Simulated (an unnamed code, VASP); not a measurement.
**Cross-check of MgO (Periclase) between VASP and the unnamed code**

Aim: how closely do two programs agree when they are given the same cell, functional and k mesh?

Calculated with the unnamed code; plane waves, with VASP 6.6.1 beside it; G0W0 gap at PBE.

The database entry behind the starting cell differs from later determinations by our own check (about 0.1 % long), so it need not match the best structure at ambient conditions.

### Step 1. Starting point

Symmetry: Fm-3m, No. 225, cubic system. Conventional cell: a = 4.300 Å, b = 4.300 Å, c = 4.300 Å, α = 90.00°, β = 90.00°, γ = 90.00°. Nearest to Mg lie 6 O at 2.15 Å. Nearest to O lie 6 Mg at 2.15 Å. Farther neighbours and most contacts between anions are not listed.

### Step 2. VASP: G0W0 gap, PBE

Quasiparticle shifts depend on high empty states and on the cores, so they are the hardest test of two PAW sets.

Lines of VASP's logs that name or quote its potential files are left out.

INCAR reads:

```
SYSTEM = MgO
PREC = Accurate
ENCUT = 440
ISMEAR = 0
SIGMA = 0.01
LREAL = .FALSE.
GGA = PE
NBANDS = 80
ALGO = EVGW0
NELMGW = 1
ENCUTGW = 150
NOMEGA = 48
PRECFOCK = Fast
NBANDSGW = 16
LWAVE = .FALSE.
LCHARG = .FALSE.
```

POSCAR reads:

```
MgO
1.0
    0.0000000000      2.1498536361      2.1498536361
    2.1498536361      0.0000000000      2.1498536361
    2.1498536361      2.1498536361      0.0000000000
Mg O
1 1
Direct
    0.0000000000      0.0000000000      0.0000000000
    0.5000000000      0.5000000000      0.5000000000
```

KPOINTS reads:

```
Automatic mesh
0
Gamma
8 8 8
0 0 0
```

Potentials, in the order of the species: Mg_GW and O_GW (PBE family, release 64).

Command:

```sh
$ mpirun -np 8 vasp_std
```

Numbers of over 12 decimals in the logs are rounded to 6 here.

What it wrote:

```text
[banner, memory and clock lines left out]
running    8 mpi-ranks, on    1 nodes
 distrk:  each k-point on    8 cores,    1 groups
 distr:  one band on    1 cores,    8 groups

 POSCAR found type information on POSCAR MgO
 POSCAR found :  2 types and       2 ions
|                                                                             |
|           W    W    AA    RRRRR   N    N  II  N    N   GGGG   !!!           |
|           W    W   A  A   R    R  NN   N  II  NN   N  G    G  !!!           |
|           W    W  A    A  R    R  N N  N  II  N N  N  G       !!!           |
|           W WW W  AAAAAA  RRRRR   N  N N  II  N  N N  G  GGG   !            |
|           WW  WW  A    A  R   R   N   NN  II  N   NN  G    G                |
|           W    W  A    A  R    R  N    N  II  N    N   GGGG   !!!           |
|                                                                             |
|     For optimal performance we recommend to set                             |
|       NCORE = 2 up to number-of-cores-per-socket                            |
|     NCORE specifies how many cores store one orbital (NPAR=cpu/NCORE).      |
|     This setting can greatly improve the performance of VASP for DFT.       |
|     The default, NCORE=1 might be grossly inefficient on modern             |
|     multi-core architectures or massively parallel machines. Do your        |
|     Unfortunately you need to use the default for GW and RPA                |
|     calculations (for HF NCORE is supported but not extensively tested      |
|     yet).                                                                   |
|                                                                             |

|                                                                             |
|           W    W    AA    RRRRR   N    N  II  N    N   GGGG   !!!           |
|           W    W   A  A   R    R  NN   N  II  NN   N  G    G  !!!           |
|           W    W  A    A  R    R  N N  N  II  N N  N  G       !!!           |
|           W WW W  AAAAAA  RRRRR   N  N N  II  N  N N  G  GGG   !            |
|           WW  WW  A    A  R   R   N   NN  II  N   NN  G    G                |
|           W    W  A    A  R    R  N    N  II  N    N   GGGG   !!!           |
|                                                                             |
|     The default for ENCUTGWSOFT is different in this version of VASP.       |
|     please manually set ENCUTGWSOFT =150 in the INCAR file.                 |
|                                                                             |

 LDA part: xc-table for (Slater+PW92), standard interpolation
 found WAVECAR, reading the header
 POSCAR, INCAR and KPOINTS ok, starting setup
 FFT: planning ... GRIDC
 FFT: planning ... GRID_SOFT
 FFT: planning ... GRID
 reading WAVECAR
 the WAVECAR file was read successfully
 initial charge from wavefunction

 The Fermi energy was updated, please check that it is located mid-gap
 values below the HOMO (VB) or above the LUMO (CB) will cause erroneous energies
 E-fermi :   4.8116

 calculate exact exchange contribution
 the WAVEDER file was read successfully
energies w=
    0.000    0.000    0.775    0.000    1.548    0.000    2.314    0.000
    3.071    0.000    3.818    0.000    4.552    0.000    5.274    0.000
    5.982    0.000    6.676    0.000    7.359    0.000    8.030    0.000
    8.692    0.000    9.345    0.000    9.993    0.000   10.638    0.000
   11.281    0.000   11.925    0.000   12.574    0.000   13.230    0.000
   13.896    0.000   14.576    0.000   15.275    0.000   15.996    0.000
   16.745    0.000   17.527    0.000   18.349    0.000   19.218    0.000
   20.145    0.000   21.139    0.000   22.215    0.000   23.388    0.000
   24.678    0.000   26.112    0.000   27.721    0.000   29.547    0.000
   31.645    0.000   34.091    0.000   36.987    0.000   40.477    0.000
   44.775    0.000   50.204    0.000   57.280    0.000   66.885    0.000
   80.651    0.000  101.975    0.000  139.313    0.000  221.127    0.000
 responsefunction array rank=      96
 LDA part: xc-table for (Slater+PW92), standard interpolation

 allocating   6 responsefunctions rank=    96
 shmem allocating  48 responsefunctions rank=    96
 response function shared by NCSHMEM nodes    1
 Doing            6  frequencies on each core in blocks of           48
NQ=   1    0.0000    0.0000    0.0000,
|.........|.........|.........|.........|.........|.........|.........|.........
 performed        385000 updates of chi_q(r,r)
 total number of BLAS operations         13.03 Gflops
NQ=   2    0.1250    0.0000    0.0000,
|.........|.........|.........|.........|.........|.........|.........|.........
 performed       1228000 updates of chi_q(r,r)
 total number of BLAS operations         47.06 Gflops
NQ=   3    0.2500    0.0000    0.0000,
|.........|.........|.........|.........|.........|.........|.........|.........
 performed       2071000 updates of chi_q(r,r)
 total number of BLAS operations         87.08 Gflops
NQ=   4    0.3750    0.0000    0.0000,
|.........|.........|.........|.........|.........|.........|.........|.........
 performed       2914000 updates of chi_q(r,r)
 total number of BLAS operations        127.10 Gflops
NQ=   5    0.5000    0.0000    0.0000,
|.........|.........|.........|.........|.........|.........|.........|.........
 performed       3501000 updates of chi_q(r,r)
 total number of BLAS operations        154.26 Gflops
NQ=   6    0.1250    0.1250    0.0000,
|.........|.........|.........|.........|.........|.........|.........|.........
 performed       4229000 updates of chi_q(r,r)
 total number of BLAS operations        188.82 Gflops
NQ=   7    0.2500    0.1250    0.0000,
|.........|.........|.........|.........|.........|.........|.........|.........
 performed       5595000 updates of chi_q(r,r)
 total number of BLAS operations        262.30 Gflops
NQ=   8    0.3750    0.1250    0.0000,
|.........|.........|.........|.........|.........|.........|.........|.........
 performed       6961000 updates of chi_q(r,r)
 total number of BLAS operations        341.26 Gflops
NQ=   9    0.5000    0.1250    0.0000,
|.........|.........|.........|.........|.........|.........|.........|.........
 performed       8327000 updates of chi_q(r,r)
 total number of BLAS operations        416.54 Gflops
NQ=  10   -0.3750    0.1250    0.0000,
|.........|.........|.........|.........|.........|.........|.........|.........
 performed       9693000 updates of chi_q(r,r)
 total number of BLAS operations        486.48 Gflops
NQ=  11   -0.2500    0.1250    0.0000,
|.........|.........|.........|.........|.........|.........|.........|.........
 performed      11059000 updates of chi_q(r,r)
 total number of BLAS operations        554.68 Gflops
NQ=  12   -0.1250    0.1250    0.0000,
|.........|.........|.........|.........|.........|.........|.........|.........
 performed      12081000 updates of chi_q(r,r)
 total number of BLAS operations        608.38 Gflops
NQ=  13    0.2500    0.2500    0.0000,
|.........|.........|.........|.........|.........|.........|.........|.........
 performed      12809000 updates of chi_q(r,r)
 total number of BLAS operations        649.50 Gflops
NQ=  14    0.3750    0.2500    0.0000,
|.........|.........|.........|.........|.........|.........|.........|.........
 performed      14175000 updates of chi_q(r,r)
 total number of BLAS operations        722.98 Gflops
NQ=  15    0.5000    0.2500    0.0000,
|.........|.........|.........|.........|.........|.........|.........|.........
 performed      15541000 updates of chi_q(r,r)
 total number of BLAS operations        798.27 Gflops
NQ=  16   -0.3750    0.2500    0.0000,
|.........|.........|.........|.........|.........|.........|.........|.........
 performed      16907000 updates of chi_q(r,r)
 total number of BLAS operations        880.98 Gflops
NQ=  17   -0.2500    0.2500    0.0000,
|.........|.........|.........|.........|.........|.........|.........|.........
 performed      17929000 updates of chi_q(r,r)
 total number of BLAS operations        932.06 Gflops
NQ=  18    0.3750    0.3750    0.0000,
|.........|.........|.........|.........|.........|.........|.........|.........
 performed      18657000 updates of chi_q(r,r)
 total number of BLAS operations        973.19 Gflops
NQ=  19    0.5000    0.3750    0.0000,
|.........|.........|.........|.........|.........|.........|.........|.........
 performed      20023000 updates of chi_q(r,r)
 total number of BLAS operations       1054.01 Gflops
NQ=  20   -0.3750    0.3750    0.0000,
|.........|.........|.........|.........|.........|.........|.........|.........
 performed      21045000 updates of chi_q(r,r)
 total number of BLAS operations       1115.95 Gflops
NQ=  21    0.5000    0.5000    0.0000,
|.........|.........|.........|.........|.........|.........|.........|.........
 performed      21573000 updates of chi_q(r,r)
 total number of BLAS operations       1151.77 Gflops
NQ=  22    0.3750    0.2500    0.1250,
|.........|.........|.........|.........|.........|.........|.........|.........
 performed      22954000 updates of chi_q(r,r)
 total number of BLAS operations       1227.90 Gflops
NQ=  23    0.5000    0.2500    0.1250,
|.........|.........|.........|.........|.........|.........|.........|.........
 performed      24576000 updates of chi_q(r,r)
 total number of BLAS operations       1319.46 Gflops
NQ=  24   -0.3750    0.2500    0.1250,
|.........|.........|.........|.........|.........|.........|.........|.........
 performed      25808000 updates of chi_q(r,r)
 total number of BLAS operations       1389.05 Gflops
NQ=  25    0.5000    0.3750    0.1250,
|.........|.........|.........|.........|.........|.........|.........|.........
 performed      27189000 updates of chi_q(r,r)
 total number of BLAS operations       1463.36 Gflops
NQ=  26   -0.3750    0.3750    0.1250,
|.........|.........|.........|.........|.........|.........|.........|.........
 performed      28811000 updates of chi_q(r,r)
 total number of BLAS operations       1561.57 Gflops
NQ=  27   -0.2500    0.3750    0.1250,
|.........|.........|.........|.........|.........|.........|.........|.........
 performed      30028000 updates of chi_q(r,r)
 total number of BLAS operations       1637.00 Gflops
NQ=  28   -0.3750    0.5000    0.1250,
|.........|.........|.........|.........|.........|.........|.........|.........
 performed      31050000 updates of chi_q(r,r)
 total number of BLAS operations       1694.75 Gflops
NQ=  29   -0.2500    0.5000    0.2500,
|.........|.........|.........|.........|.........|.........|.........|.........
 performed      31781000 updates of chi_q(r,r)
 total number of BLAS operations       1736.02 Gflops
 resolving degeneracies of screened two electron integrals

 calculate QP shifts <psi_nk| G(iteration)W_0 |psi_nk>: iteration 1
 entering main loop
```

Parts of OUTCAR (step 2):

```text
ion  position               nearest neighbor table
   1  0.000  0.000  0.000-   2 2.15   2 2.15   2 2.15   2 2.15   2 2.15   2 2.15
   2  0.500  0.500  0.500-   1 2.15   1 2.15   1 2.15   1 2.15   1 2.15   1 2.15

  LATTYP: Found a face centered cubic cell.
 ALAT       =     4.2997072722

 Subroutine GETGRP returns: Found 48 space group operations
 (whereof 48 operations were pure point group operations)

The static configuration has the point symmetry O_h .

 Found     29 irreducible k-points:

   k-points           NKPTS =     29   k-points in BZ     NKDIM =    512   number of bands    NBANDS=     80

   dimension x,y,z NGX =    24 NGY =   24 NGZ =   24
   dimension x,y,z NGXF=    48 NGYF=   48 NGZF=   48

   ENCUT  =  440.0 eV  32.34 Ry    5.69 a.u.   5.20  5.20  5.20*2*pi/ulx,y,z

   NELECT =       8.0000    total number of electrons

  energy-cutoff  :      440.00
  volume of cell :       19.87
      direct lattice vectors                 reciprocal lattice vectors
     0.000000000  2.149853636  2.149853636    -0.232573972  0.232573972  0.232573972
     2.149853636  0.000000000  2.149853636     0.232573972 -0.232573972  0.232573972
     2.149853636  2.149853636  0.000000000     0.232573972  0.232573972 -0.232573972

 k-points in reciprocal lattice and weights: Automatic mesh
   0.00000000  0.00000000  0.00000000       0.002
   0.12500000  0.00000000  0.00000000       0.016
   0.25000000  0.00000000  0.00000000       0.016
   0.37500000  0.00000000  0.00000000       0.016
   0.50000000  0.00000000  0.00000000       0.008
   0.12500000  0.12500000  0.00000000       0.012
   0.25000000  0.12500000  0.00000000       0.047
   0.37500000  0.12500000  0.00000000       0.047
   0.50000000  0.12500000  0.00000000       0.047
[...]
-0.37500000  0.50000000  0.12500000       0.023
  -0.25000000  0.50000000  0.25000000       0.012

 E-fermi :   4.8116

 QP shifts <psi_nk| G(iteration)W_0 |psi_nk>: iteration 1
 for sc-GW calculations column KS-energies equals QP-energies in previous step
 and V_xc(KS)=  KS-energies - (<T + V_ion + V_H > + <T+V_H+V_ion>^1  + <V_x>^1)
 k-point   1 :       0.0000    0.0000    0.0000
  band No.  KS-energies  QP-energies   sigma(KS)   V_xc(KS)     V^pw_x(r,r')   Z            occupation Imag(sigma)
      1     -14.2247     -16.3008     -21.1338     -18.1663     -29.8820       0.6996       2.0000       1.2218
      2       2.7390       1.5219     -21.1463     -19.5768     -24.9905       0.7755       2.0000       0.1050
      3       2.7390       1.5219     -21.1463     -19.5768     -24.9905       0.7755       2.0000       0.1050
      4       2.7390       1.5219     -21.1463     -19.5768     -24.9905       0.7755       2.0000       0.1050
      5       6.8842       8.0357     -10.4313     -11.8073      -7.3125       0.8369       0.0000      -0.0539
      6      18.1919      19.3494      -7.4011      -8.8080      -2.9492       0.8228       0.0000      -0.1330
      7      18.1919      19.3494      -7.4011      -8.8080      -2.9492       0.8228       0.0000      -0.1330
      8      18.1919      19.3494      -7.4011      -8.8080      -2.9492       0.8228       0.0000      -0.1330
    ...

 k-point   2 :       0.1250    0.0000    0.0000
  band No.  KS-energies  QP-energies   sigma(KS)   V_xc(KS)     V^pw_x(r,r')   Z            occupation Imag(sigma)
      1     -14.0790     -16.1422     -21.2698     -18.3065     -29.9971       0.6962       2.0000       1.2032
      2       1.8046       0.4813     -19.6889     -17.9794     -23.3925       0.7740       2.0000       0.1085
      3       2.6464       1.4106     -21.0590     -19.4633     -24.9207       0.7745       2.0000       0.1058
      4       2.6464       1.4106     -21.0590     -19.4633     -24.9207       0.7745       2.0000       0.1058
      5       7.8062       9.0372     -11.4401     -12.9259      -8.4002       0.8285       0.0000      -0.0546
      6      16.5275      17.6332      -7.7196      -9.0716      -3.2772       0.8178       0.0000      -0.1281
      7      18.5101      19.6879      -7.5232      -8.9629      -3.0120       0.8181       0.0000      -0.1419
      8      18.5101      19.6879      -7.5232      -8.9629      -3.0120       0.8181       0.0000      -0.1419
    ...

 k-point   3 :       0.2500    0.0000    0.0000
  band No.  KS-energies  QP-energies   sigma(KS)   V_xc(KS)     V^pw_x(r,r')   Z            occupation Imag(sigma)
      1     -13.7014     -15.7717     -21.6552     -18.6973     -30.3275       0.6999       2.0000       1.1602
      2       0.1923      -1.3553     -18.2935     -16.2707     -22.1739       0.7651       2.0000       0.1288
      3       2.4341       1.1576     -20.8699     -19.2165     -24.7693       0.7721       2.0000       0.1077
      4       2.4341       1.1576     -20.8699     -19.2165     -24.7693       0.7721       2.0000       0.1077
      5       9.2740      10.6056     -11.2259     -12.8406      -7.8653       0.8247       0.0000      -0.0651
      6      14.9182      16.2178      -9.1800     -10.7911      -4.8659       0.8067       0.0000      -0.1148
      7      18.8586      20.1243      -7.6082      -9.1617      -3.0428       0.8147       0.0000      -0.1494
      8      18.8586      20.1243      -7.6082      -9.1617      -3.0428       0.8147       0.0000      -0.1494
    ...

 k-point   4 :       0.3750    0.0000    0.0000
  band No.  KS-energies  QP-energies   sigma(KS)   V_xc(KS)     V^pw_x(r,r')   Z            occupation Imag(sigma)
      1     -13.2819     -15.3582     -22.1400     -19.1929     -30.7620       0.7045       2.0000       1.1226
      2      -1.1133      -2.8173     -17.3551     -15.0943     -21.4596       0.7537       2.0000       0.1523
      3       2.2309       0.9200     -20.7026     -19.0009     -24.6357       0.7704       2.0000       0.1096
      4       2.2309       0.9200     -20.7026     -19.0009     -24.6357       0.7704       2.0000       0.1096
      5      10.0944      11.2841      -9.5083     -10.9401      -5.8314       0.8309       0.0000      -0.0744
      6      14.5248      16.2310     -11.7644     -13.9265      -7.4535       0.7892       0.0000      -0.1172
      7      18.5702      19.9052      -7.4696      -9.1029      -2.9690       0.8174       0.0000      -0.1360
      8      18.5702      19.9052      -7.4696      -9.1029      -2.9690       0.8174       0.0000      -0.1360
    ...

[... 4 further parts left out ...]
```

[end of part 1 of 2]

[Lines on the potential files, build, host, timing and source positions are cut from VASP's logs without a mark.]

[Logs are printed without paths, hosts, clocks, repeated set-up lines and the standing remarks that a program may print on its own settings, such as how far it seeks lower states.]

[Hosts, paths, dates, database ids (printed as entryN), source tags and the programs' standing remarks are cut or masked in the printed files.]
